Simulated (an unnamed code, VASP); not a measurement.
# HgF2: VASP beside the unnamed code

One calculation is typed for both programs; each brings its own data sets. How far apart do they land? The cell is taken from a series of runs on this material, whose earlier steps may have relaxed, scaled, displaced or heated it; both programs get it as it stands.

Calculated with the unnamed code; plane waves, with VASP 6.6.1 beside it; PBE with D3(BJ).

## 1. Starting point

It takes space group Fm-3m (No. 225, cubic). The conventional cell has a = 5.540 Å, b = 5.540 Å, c = 5.540 Å, α = 90.00°, β = 90.00°, γ = 90.00°. Nearest to Hg lie 8 F at 2.40 Å. Nearest to F lie 4 Hg at 2.40 Å. Farther neighbours and most contacts between anions are not listed.

## 2. VASP: relaxation of cell and atoms, PBE with D3(BJ)

The relaxed volume is the usual yardstick between codes: in a stiff, nearly cubic crystal its relative difference is about their pressure difference at one cell divided by the bulk modulus.

Lines of VASP's logs that name or quote its potential files are left out.

Input file INCAR:

```
  PREC = Accurate
  ENCUT = 600
  EDIFF = 1E-6
  ISMEAR = 0
  SIGMA = 0.02
  LREAL = F
  LASPH = T
  NELM = 60
  ALGO = Normal
  ISIF = 3
  LWAVE = F
  LCHARG = F
  GGA = PE
  IVDW = 12
  IBRION = 2
  NSW = 80
  EDIFFG = -0.005
```

Input file POSCAR:

```
HgF2
1.0
    0.0000000000      2.7700000000      2.7700000000
    2.7700000000      0.0000000000      2.7700000000
    2.7700000000      2.7700000000      0.0000000000
Hg F
1 2
Direct
    0.0000000000      0.0000000000      0.0000000000
    0.2500000000      0.2500000000      0.2500000000
    0.7500000000      0.7500000000      0.7500000000
```

Input file KPOINTS:

```
Automatic mesh
0
Gamma
  8 8 8
```

Potentials, in the order of the species: Hg and F (PBE family, release 64).

Started as:

```
$ mpirun -np 1 vasp_std > vasp.out
```

Numbers of over 12 decimals in the logs are rounded to 6 here.

The log of the run:

```text
[banner, memory and clock lines left out]
POSCAR found type information on POSCAR HgF
 POSCAR found :  2 types and       3 ions
 LDA part: xc-table for (Slater+PW92), standard interpolation
 POSCAR, INCAR and KPOINTS ok, starting setup
 FFT: planning ... GRIDC
 FFT: planning ... GRID_SOFT
 FFT: planning ... GRID
 WAVECAR not read
 entering main loop
N       E                     dE             d eps       ncg     rms          rms(c)
DAV:   1     0.224517578227E+03    0.22452E+03   -0.16572E+04   994   0.170E+03
DAV:   2     0.657932249545E+00   -0.22386E+03   -0.21683E+03  1111   0.395E+02
DAV:   3    -0.961999905503E+01   -0.10278E+02   -0.10237E+02  1081   0.924E+01
DAV:   4    -0.968174995694E+01   -0.61751E-01   -0.61738E-01  1075   0.725E+00
DAV:   5    -0.968200322616E+01   -0.25327E-03   -0.25327E-03  1059   0.424E-01    0.111E+01
DAV:   6    -0.795372586134E+01    0.17283E+01   -0.56298E+00  1255   0.356E+01    0.861E+00
DAV:   7    -0.794834282151E+01    0.53830E-02   -0.55924E-01  1002   0.874E+00    0.515E+00
DAV:   8    -0.793170262549E+01    0.16640E-01   -0.11875E-01  1050   0.381E+00    0.584E-01
DAV:   9    -0.792655887759E+01    0.51437E-02   -0.19486E-02  1131   0.189E+00    0.112E-01
DAV:  10    -0.792689666346E+01   -0.33779E-03   -0.34454E-03   989   0.772E-01    0.900E-02
DAV:  11    -0.792691445310E+01   -0.17790E-04   -0.69258E-05  1115   0.144E-01    0.420E-02
DAV:  12    -0.792696166879E+01   -0.47216E-04   -0.59220E-05   988   0.751E-02    0.842E-03
DAV:  13    -0.792696218891E+01   -0.52013E-06   -0.90054E-06  1081   0.612E-02
   1 F= -.84265307E+01 E0= -.84265307E+01  d E =-.842653E+01
       N       E                     dE             d eps       ncg     rms          rms(c)
DAV:   1    -0.866239418259E+01   -0.73543E+00   -0.15168E+01   991   0.440E+01    0.676E+00
DAV:   2    -0.803649016608E+01    0.62590E+00   -0.23961E+00   993   0.140E+01    0.123E+00
DAV:   3    -0.798211654709E+01    0.54374E-01   -0.14939E-01   988   0.742E+00    0.207E+00
DAV:   4    -0.797541809212E+01    0.66985E-02   -0.19481E-02   990   0.153E+00    0.162E+00
DAV:   5    -0.797259182842E+01    0.28263E-02   -0.42779E-03  1007   0.605E-01    0.128E-01
DAV:   6    -0.797212323721E+01    0.46859E-03   -0.11812E-03  1254   0.738E-01    0.385E-02
DAV:   7    -0.797213898126E+01   -0.15744E-04   -0.26208E-04   986   0.170E-01    0.161E-02
DAV:   8    -0.797214115561E+01   -0.21743E-05   -0.10808E-05  1038   0.342E-02    0.107E-02
DAV:   9    -0.797214044140E+01    0.71420E-06   -0.88712E-07   830   0.182E-02
   2 F= -.84465357E+01 E0= -.84465357E+01  d E =-.200050E-01
       N       E                     dE             d eps       ncg     rms          rms(c)
DAV:   1    -0.799992958254E+01   -0.27788E-01   -0.68659E-01   991   0.932E+00    0.139E+00
DAV:   2    -0.797124779208E+01    0.28682E-01   -0.11213E-01   993   0.301E+00    0.264E-01
DAV:   3    -0.796880307370E+01    0.24447E-02   -0.67204E-03   987   0.173E+00    0.365E-01
DAV:   4    -0.796850492045E+01    0.29815E-03   -0.10856E-03   991   0.385E-01    0.291E-01
DAV:   5    -0.796843132235E+01    0.73598E-04   -0.26018E-04  1016   0.187E-01    0.293E-02
DAV:   6    -0.796840578992E+01    0.25532E-04   -0.79608E-05  1262   0.184E-01    0.761E-03
DAV:   7    -0.796840707797E+01   -0.12880E-05   -0.13370E-05   985   0.393E-02    0.385E-03
DAV:   8    -0.796840759872E+01   -0.52075E-06   -0.63890E-07   752   0.951E-03
   3 F= -.84480201E+01 E0= -.84480201E+01  d E =-.214895E-01
[... lines that VASP prints between these steps are left out, but for these:]
 reached required accuracy - stopping structural energy minimisation
```

Hardware: 1 MPI rank of an x86-64 processor (model not recorded), shared host.

Parts of OUTCAR (step 2):

```text
 ion  position               nearest neighbor table
   1  0.000  0.000  0.000-   2 2.40   3 2.40   3 2.40   3 2.40   3 2.40   2 2.40   2 2.40   2 2.40

   2  0.250  0.250  0.250-   1 2.40   1 2.40   1 2.40   1 2.40
   3  0.750  0.750  0.750-   1 2.40   1 2.40   1 2.40   1 2.40

----------------------------------------------------------------------------------------

  volume of cell :      42.5079

  direct lattice vectors                    reciprocal lattice vectors
     0.000000000  2.770000000  2.770000000    -0.180505415  0.180505415  0.180505415
     2.770000000  0.000000000  2.770000000     0.180505415 -0.180505415  0.180505415
     2.770000000  2.770000000  0.000000000     0.180505415  0.180505415 -0.180505415

 Following reciprocal coordinates:
            Coordinates               Weight
  0.000000  0.000000  0.000000      1.000000
  0.125000  0.000000  0.000000      8.000000
  0.250000  0.000000  0.000000      8.000000
  0.375000  0.000000  0.000000      8.000000
  0.500000  0.000000  0.000000      4.000000
  0.125000  0.125000  0.000000      6.000000
  0.250000  0.125000  0.000000     24.000000
  0.375000  0.125000  0.000000     24.000000
  0.500000  0.125000  0.000000     24.000000
 -0.375000  0.125000  0.000000     24.000000
 -0.250000  0.125000  0.000000     24.000000
 -0.125000  0.125000  0.000000     12.000000
  0.250000  0.250000  0.000000      6.000000
  0.375000  0.250000  0.000000     24.000000
  0.500000  0.250000  0.000000     24.000000
[...]
6      -5.3460      2.00000
      7      -4.4977      2.00000
      8      -3.7341      2.00000
      9      -3.1149      2.00000
     10      -3.1149      2.00000
     11      -1.6694      2.00000
     12      -1.5654      2.00000
     13      -1.5654      2.00000
     14       1.7586      0.00000
     15       8.0844      0.00000
     16      11.0038      0.00000
     17      11.0038      0.00000

 k-point    14 :       0.3750    0.2500    0.0000
  band No.  band energies     occupation
      1     -21.8916      2.00000
      2     -21.5412      2.00000
      3      -5.7507      2.00000
      4      -5.6652      2.00000
      5      -5.5299      2.00000
      6      -4.9633      2.00000
      7      -4.4691      2.00000
      8      -4.0698      2.00000
      9      -3.4366      2.00000
     10      -3.2859      2.00000
     11      -1.9334      2.00000
     12      -1.6742      2.00000
     13      -1.5462      2.00000
     14       2.5989      0.00000
     15       7.6778      0.00000
     16      10.9189      0.00000
     17      11.2802      0.00000

 k-point    15 :       0.5000    0.2500    0.0000
  band No.  band energies     occupation
      1     -21.7876      2.00000
      2     -21.6300      2.00000
      3      -5.8221      2.00000
      4      -5.5189      2.00000
      5      -5.3092      2.00000
      6      -4.6219      2.00000
      7      -4.5438      2.00000
      8      -4.3483      2.00000
      9      -3.5834      2.00000
     10      -3.3276      2.00000
     11      -2.4249      2.00000
     12      -1.7854      2.00000
     13      -1.5158      2.00000
     14       3.3094      0.00000
     15       7.6402      0.00000
     16      10.1881      0.00000
     17      11.5974      0.00000

 k-point    16 :      -0.3750    0.2500    0.0000
  band No.  band energies     occupation
      1     -21.7356      2.00000
      2     -21.6816      2.00000
      3      -5.7860      2.00000
      4      -5.4776      2.00000
      5      -5.1597      2.00000
      6      -4.8136      2.00000
      7      -4.6480      2.00000
      8      -4.3502      2.00000
      9      -3.3496      2.00000
     10      -3.1594      2.00000
     11      -2.8188      2.00000
     12      -1.8399      2.00000
     13      -1.5060      2.00000
     14       3.4071      0.00000
     15       7.8738      0.00000
     16       9.6625      0.00000
     17      11.8177      0.00000

 [... further k-points ...]

------------------------ aborting loop because EDIFF is reached ----------------------------------------

 Edisp (eV)   -0.47961

 E8    (eV) :    -0.1856

  FORCE on cell =-STRESS in cart. coord.  units (eV):
  Direction    XX          YY          ZZ          XY          YZ          ZX
  --------------------------------------------------------------------------------------
  augment    71.44987    71.44987    71.44987    -0.00006    -0.00006    -0.00006
  -------------------------------------------------------------------------------------
  Total      -0.00432    -0.00432    -0.00432     0.00000     0.00000     0.00000
  in kB      -0.15639    -0.15639    -0.15639     0.00000     0.00000     0.00000
  external pressure =       -0.16 kB  Pullay stress =        0.00 kB

 VOLUME and BASIS-vectors are now :
 -----------------------------------------------------------------------------
  energy-cutoff  :      600.00
  volume of cell :       44.26
      direct lattice vectors                 reciprocal lattice vectors
     0.000000000  2.807634787  2.807634787    -0.178085840  0.178085840  0.178085840
     2.807634787 -0.000000000  2.807634787     0.178085840 -0.178085840  0.178085840
     2.807634787  2.807634787  0.000000000     0.178085840  0.178085840 -0.178085840

 POSITION                                       TOTAL-FORCE (eV/Angst)
 -----------------------------------------------------------------------------------
      0.00000      0.00000      0.00000         0.000000      0.000000     -0.000000
      1.40382      1.40382      1.40382        -0.000000     -0.000000     -0.000000
      4.21145      4.21145      4.21145         0.000000      0.000000      0.000000
 -----------------------------------------------------------------------------------
    total drift:                                0.000000     -0.000000      0.000000

  FREE ENERGIE OF THE ION-ELECTRON SYSTEM (eV)
  ---------------------------------------------------
  free  energy   TOTEN  =        -8.4480201356 eV

  energy  without entropy=       -8.4480201356  energy(sigma->0) =       -8.44802014

 reached required accuracy - stopping structural energy minimisation

[... 8 further parts left out ...]
```

CONTCAR:

```
HgF2
   1.00000000000000
     0.0000000000000000    2.8076347874153016    2.8076347874153016
     2.8076347874153016   -0.0000000000000000    2.8076347874153016
     2.8076347874153016    2.8076347874153016    0.0000000000000000
  Hg              F
     1     2
Direct
     0.0000000000000000    0.0000000000000000    0.0000000000000000
     0.2500000000000000    0.2500000000000000    0.2500000000000000
     0.7500000000000000    0.7500000000000000    0.7500000000000000
```

## 3. The unnamed code: relaxation of cell and atoms, PBE with D3(BJ)

The unnamed code runs on its default PAW (the set named soft_2) files.

The same cell, functional, mesh and smearing now go to the unnamed code, which takes its cutoff from its data sets.

Input file input.yaml:

```yaml
crystal:
  lattice:
    - [0.0, 2.77, 2.77]
    - [2.77, 0.0, 2.77]
    - [2.77, 2.77, 0.0]
  atoms:
    - { symbol: Hg, position: [0.0, 0.0, 0.0] }
    - { symbol: F, position: [0.25, 0.25, 0.25] }
    - { symbol: F, position: [0.75, 0.75, 0.75] }
kpoints:
  mp_grid: { grid: [8, 8, 8] }
hamiltonian:
  xc: pbe
  dispersion: d3bj
scf:
  occupations: { method: gaussian, width: 0.02 }
output:
  forces: true
  stress: true
  eigenvalues: true
relax:
  adjacent_minimum: "off"
  f_tol: 0.005
  max_steps: 60
  cell: { stress_tol: 0.03 }
```

Started as:

```
$ dft run input.yaml --threads 4 --pin off --max-ram 8192MiB --backend cpu --events-out ev --progress --plain --runs-dir out
```

The log of the run:

```text
Engine: dft, aarch64-unknown-linux-gnu
Pseudopotentials: kind: paw
Pseudopotential: Hg, paw, valence charge 20, recommended cutoff 420 eV (normal), Hg.paw
Pseudopotential: F, paw, valence charge 7, recommended cutoff 420 eV (normal), F.paw
Functional definition: PBE
  parameter kappa = 0.804
  parameter beta = 0.066725
  exchange = pbe_x(kappa = kappa, mu = beta*pi^2/3)
  correlation = pbe_c(beta = beta)
Crystal: 3 atoms, lattice volume = 42.508 Å³
Basis set: ecut = 420 eV, 869 PW (Γ), exchange–correlation on 54×54×54 points (8 copies of the dense FFT grid, shifted against one another)
Bands: 21, of which v1, the nominal top of the filled ones, is band 17 counted from 1 (16 counted from 0)
Symmetry: 48 space group operations
Space group: Fm-3m (ITA 225), of the structure as read, at distance tolerance 3.5e-5 Å
k-points: 29 of 512
Non-local potential: Hg, projectors of the file, l = 0: 3, l = 1: 2, l = 2: 2, l = 3: 1
Non-local potential: F, projectors of the file, l = 0: 2, l = 1: 2, l = 2: 1
PAW form: soft (Blöchl's): semilocal exchange-correlation on the pseudo side does not see the compensation charge
PAW one-centre angular grid: Hg, 590 points (default); XC on 64 Gauss nodes
PAW one-centre angular grid: F, 110 points (default); XC on 64 Gauss nodes
Initial density: superposition of atomic densities (neutral atoms: chi_scale 0, normalization atom), corrected by the library's trained network
Initial wavefunctions: pseudopotential atomic-orbital guess
Functional: x = pbe(κ = 0.804, μ = 0.219515), c = pbe(β = 0.066725)
SCF iter   1: F=—  HF=-15429.271283 eV  |F-HF|=—  |Δ(HF+E_count)|=         —  Δρ=7.56e-4  dr2=7.94e-5  ethr=1.77e-3  ⟨swp⟩=5.1  Hψ=2577  notcnv=0
preconditioner: auto → none  [insulator: Δε(μ)=0.942 eV  Ē_g=15.015 eV  σ=0.020 eV  W_gap=1.00  n_scr=14 (ndim 8)  ℏωp=29.0 eV  f_vac=0.141  D(μ)=0.00/eV (n_scr^D=0)  ε∞_Penn≈4.7]
SCF iter   2: F=—  HF=-15429.272871 eV  |F-HF|=—  |Δ(HF+E_count)|=   1.59e-3  Δρ=6.04e-4  dr2=8.13e-5  ethr=2.34e-7  ⟨swp⟩=3.0  Hψ=1620  notcnv=0
SCF iter   3: F=—  HF=-15429.272906 eV  |F-HF|=—  |Δ(HF+E_count)|=   3.49e-5  Δρ=2.38e-4  dr2=3.37e-6  ethr=2.34e-7  ⟨swp⟩=2.1  Hψ=846  notcnv=0
SCF iter   4: F=—  HF=-15429.272986 eV  |F-HF|=—  |Δ(HF+E_count)|=   8.02e-5  Δρ=6.58e-5  dr2=9.16e-7  ethr=9.91e-9  ⟨swp⟩=2.0  Hψ=986  notcnv=0
iter 5 did not close the SCF: its close was put off for the readings that it lacked (scf_convergence_deferred on its scf_iter line)
SCF iter   5: F=-15429.272989 eV  HF=-15429.272989 eV  |F-HF|=3.94e-8  |Δ(HF+E_count)|=   2.64e-6  Δρ=1.36e-5  dr2=6.15e-8  ethr=2.69e-9  ⟨swp⟩=2.0  Hψ=928  notcnv=0
SCF iter   6: F=-15429.272989 eV  HF=-15429.272989 eV  |F-HF|=8.58e-9  |Δ(HF+E_count)|=   1.78e-9  Δρ=5.11e-6  dr2=9.68e-9  ethr=1.81e-10  ⟨swp⟩=2.0  Hψ=2162  notcnv=0
SCF 1 converged in 6 iterations: F = -15429.272989 eV  dr2 = 9.68e-9
  greatest PAW one-centre occupation: 1.000 electrons in one spin orbital (limit 2), on the Hg atom at site 0 (counted from 0), in its partial waves of l = 1
relax step   1: F+E_penalty+E_count = -15429.27298910 eV  Δ(F+E_penalty+E_count) = +0.000e0 eV  max|allowed force component| = 6.553e-18 eV/Å  Δτ_max = 0.0000 Å  P = +3.632 GPa  Ω = 42.508 Å³  (6 SCF iters, dr2 threshold 1.00e-7 eV, accepted)
[...]
relax step   4: F+E_penalty+E_count = -15429.28369310 eV  Δ(F+E_penalty+E_count) = -6.260e-5 eV  max|allowed force component| = 4.009e-17 eV/Å  Δτ_max = 0.0000 Å  P = +0.000 GPa  Ω = 43.951 Å³  energy of the carried Pulay correction = -5.208e-3 eV  (5 SCF iters, dr2 threshold 3.82e-9 eV, accepted)
[...]
relax step   5: F+E_penalty+E_count = -15429.28989350 eV  Δ(F+E_penalty+E_count) = -6.200e-3 eV  max|allowed force component| = 3.932e-17 eV/Å  Δτ_max = 0.0000 Å  P = +0.274 GPa  Ω = 43.951 Å³  stress off target by 2.74e-1 GPa  SCF on the basis re-selected at this cell (its energy is not comparable with the rows above)  (7 SCF iters)
[...]
relax step   6: F+E_penalty+E_count = -15429.28957327 eV  Δ(F+E_penalty+E_count) = +3.202e-4 eV  max|allowed force component| = 3.315e-17 eV/Å  Δτ_max = 0.0000 Å  P = +0.019 GPa  Ω = 44.069 Å³  energy of the carried Pulay correction = -4.277e-4 eV  (4 SCF iters, dr2 threshold 1.87e-7 eV, accepted)
[...]
relax step   7: F+E_penalty+E_count = -15429.28979323 eV  Δ(F+E_penalty+E_count) = -2.200e-4 eV  max|allowed force component| = 3.315e-17 eV/Å  Δτ_max = 0.0000 Å  P = +0.026 GPa  Ω = 44.069 Å³  stress off target by 2.60e-2 GPa  SCF on the basis re-selected at this cell (its energy is not comparable with the rows above)  (5 SCF iters)
basis re-selected at this cell: Δ(F+E_penalty+E_count) = -2.200e-4 eV, ΔP = +0.007 GPa vs the last step (what re-selecting the basis moved, of the pressure what is left beyond the Pulay correction that the steps carried, after the strain that the cell walked since its last selection, with what the two solves' SCF thresholds leave and, on support functions, any second-order correction that the steps lacked; it is no m [...]
SCF converged after 5 iterations
Free energy (F): -15429.289793 eV
Harris-Foulkes:  -15429.289793 eV  (|F-HF|=1.82e-12)
Internal energy: -15429.289793 eV  (E = F + TS)
E sigma→0 (E₀):  -15429.289793 eV
Fermi energy:    6.787538 eV
--- Per-component energies (eV) ---
  E_band       = -502.462484
  E_kinetic    = 1011.933106
  E_local      = -3889.968064  (includes V_loc(G=0)·N_el)
  E_nonlocal   = 224.467402
  E_hartree    = 1592.581056
  E_xc         = -376.664496
  E_vxc        = -462.396955  (∫ρ·V_xc dr)
  E_paw        = -10345.503879  (= ΣΔE_a)
  E_vpaw       = -571.664844  (= ΣTr[D̂ρ^β])
  E_aug_tail   = 0.004787  (compensation charges beyond the density's cutoff)
  E_ewald      = -3645.657851
  E_disp       = -0.481854  (pairwise vdW)
  E_smearing   = -0.000000  (= −TS)
  E_closure    = -0.000000  (closes the sum)
  Σ components = -15429.289793   (vs F -15429.289793, Δ=0.00e0)
--- Forces (eV/Å), atoms counted from 1 ---
  atom   1  Hg    -0.00000000     0.00000000    -0.00000000
  atom   2  F     -0.00000000    -0.00000000    -0.00000000
  atom   3  F      0.00000000     0.00000000     0.00000000
  max |Σ_I F_I| component: 9.25e-18 eV/Å
--- Stress (GPa, compression-positive) ---
        0.025985      -0.000000      -0.000000
       -0.000000       0.025985      -0.000000
       -0.000000      -0.000000       0.025985
  P = ⅓ Tr σ = 0.0260 GPa (0.260 kbar)
--- Band table (eV; the first three rows and the last of 29) ---
  k-point 0: bands = [... 13 lower, 5.0294, 6.3191, 6.3191, 6.3191, 7.2555, 18.1061, 18.1061, 18.1061]
  k-point 1: bands = [... 13 lower, 4.9940, 6.1178, 6.2818, 6.2818, 7.9257, 17.1971, 18.2979, 18.2979]
  k-point 2: bands = [... 13 lower, 4.8245, 5.5057, 6.2323, 6.2323, 9.1710, 15.9219, 18.7823, 18.7823]
  k-point 28: bands = [... 13 lower, 4.9181, 4.9181, 5.3389, 6.2416, 11.4587, 16.8665, 16.8665, 17.2093]
--- Relaxed structure (5 steps of the walk, 5 accepted, 2 SCFs on fresh bases) ---
  F+E_penalty+E_count = -15429.28979323 eV   max|allowed force component| = 3.315e-17 eV/Å   (the final SCF, on the basis selected at the relaxed cell)
  cell:  # Å, volume = 44.0695 Å³
    - [0, 2.803513, 2.803513]
    - [2.803513, 0, 2.803513]
    - [2.803513, 2.803513, 0]
  atoms:
    - { symbol: Hg, position: [0, 0, 0] }
    - { symbol: F, position: [0.25, 0.25, 0.25] }
    - { symbol: F, position: [0.75, 0.75, 0.75] }
```

Run time: 4.8 s. Hardware: 4 threads of Arm Neoverse V1, shared host; peak memory 0.33 GiB.

## 4. Comparison

Known differences besides the potentials themselves: the data sets hold 34 valence electrons in the unnamed code (on its default PAW (the set named soft_2) files) and 26 in VASP; the cutoff is 420 eV in the unnamed code and 600 eV in VASP; the unnamed code adds a Pulay correction to the stress that steers its cell, VASP none. Total energies have different zeros and are not compared.

Both answers:

```csv
quantity,unnamed code,VASP,difference
volume (Å³),44.07,44.26,-0.44 %
"edge a after relaxation, in the typed setting (Å)",3.965,3.971,-0.15 %
```

## 5. Outcome

- difference in volume (relaxation of cell and atoms, PBE with D3(BJ)): -0.44 %

The difference in volume is -0.44 % (relaxation of cell and atoms, PBE with D3(BJ)), within the 1.2 % picked in this series as the mark of a large difference, as far as the stopping tolerances let one tell. The data sets hold unlike numbers of valence electrons (34 in the unnamed code and 26 in VASP), so part of the differences may come from the potentials. Such differences can come from data sets, numerical settings and the points named under the comparisons, not from the functional's error against experiment.

[Lines on the potential files, build, host, timing and source positions are cut from VASP's logs without a mark.]

[Logs are printed without paths, hosts, clocks, repeated set-up lines and the standing remarks that a program may print on its own settings, such as how far it seeks lower states.]

[Hosts, paths, dates, database ids (printed as entryN), source tags and the programs' standing remarks are cut or masked in the printed files.]

[VASP runs that did not converge can be left out without a line of their own.]
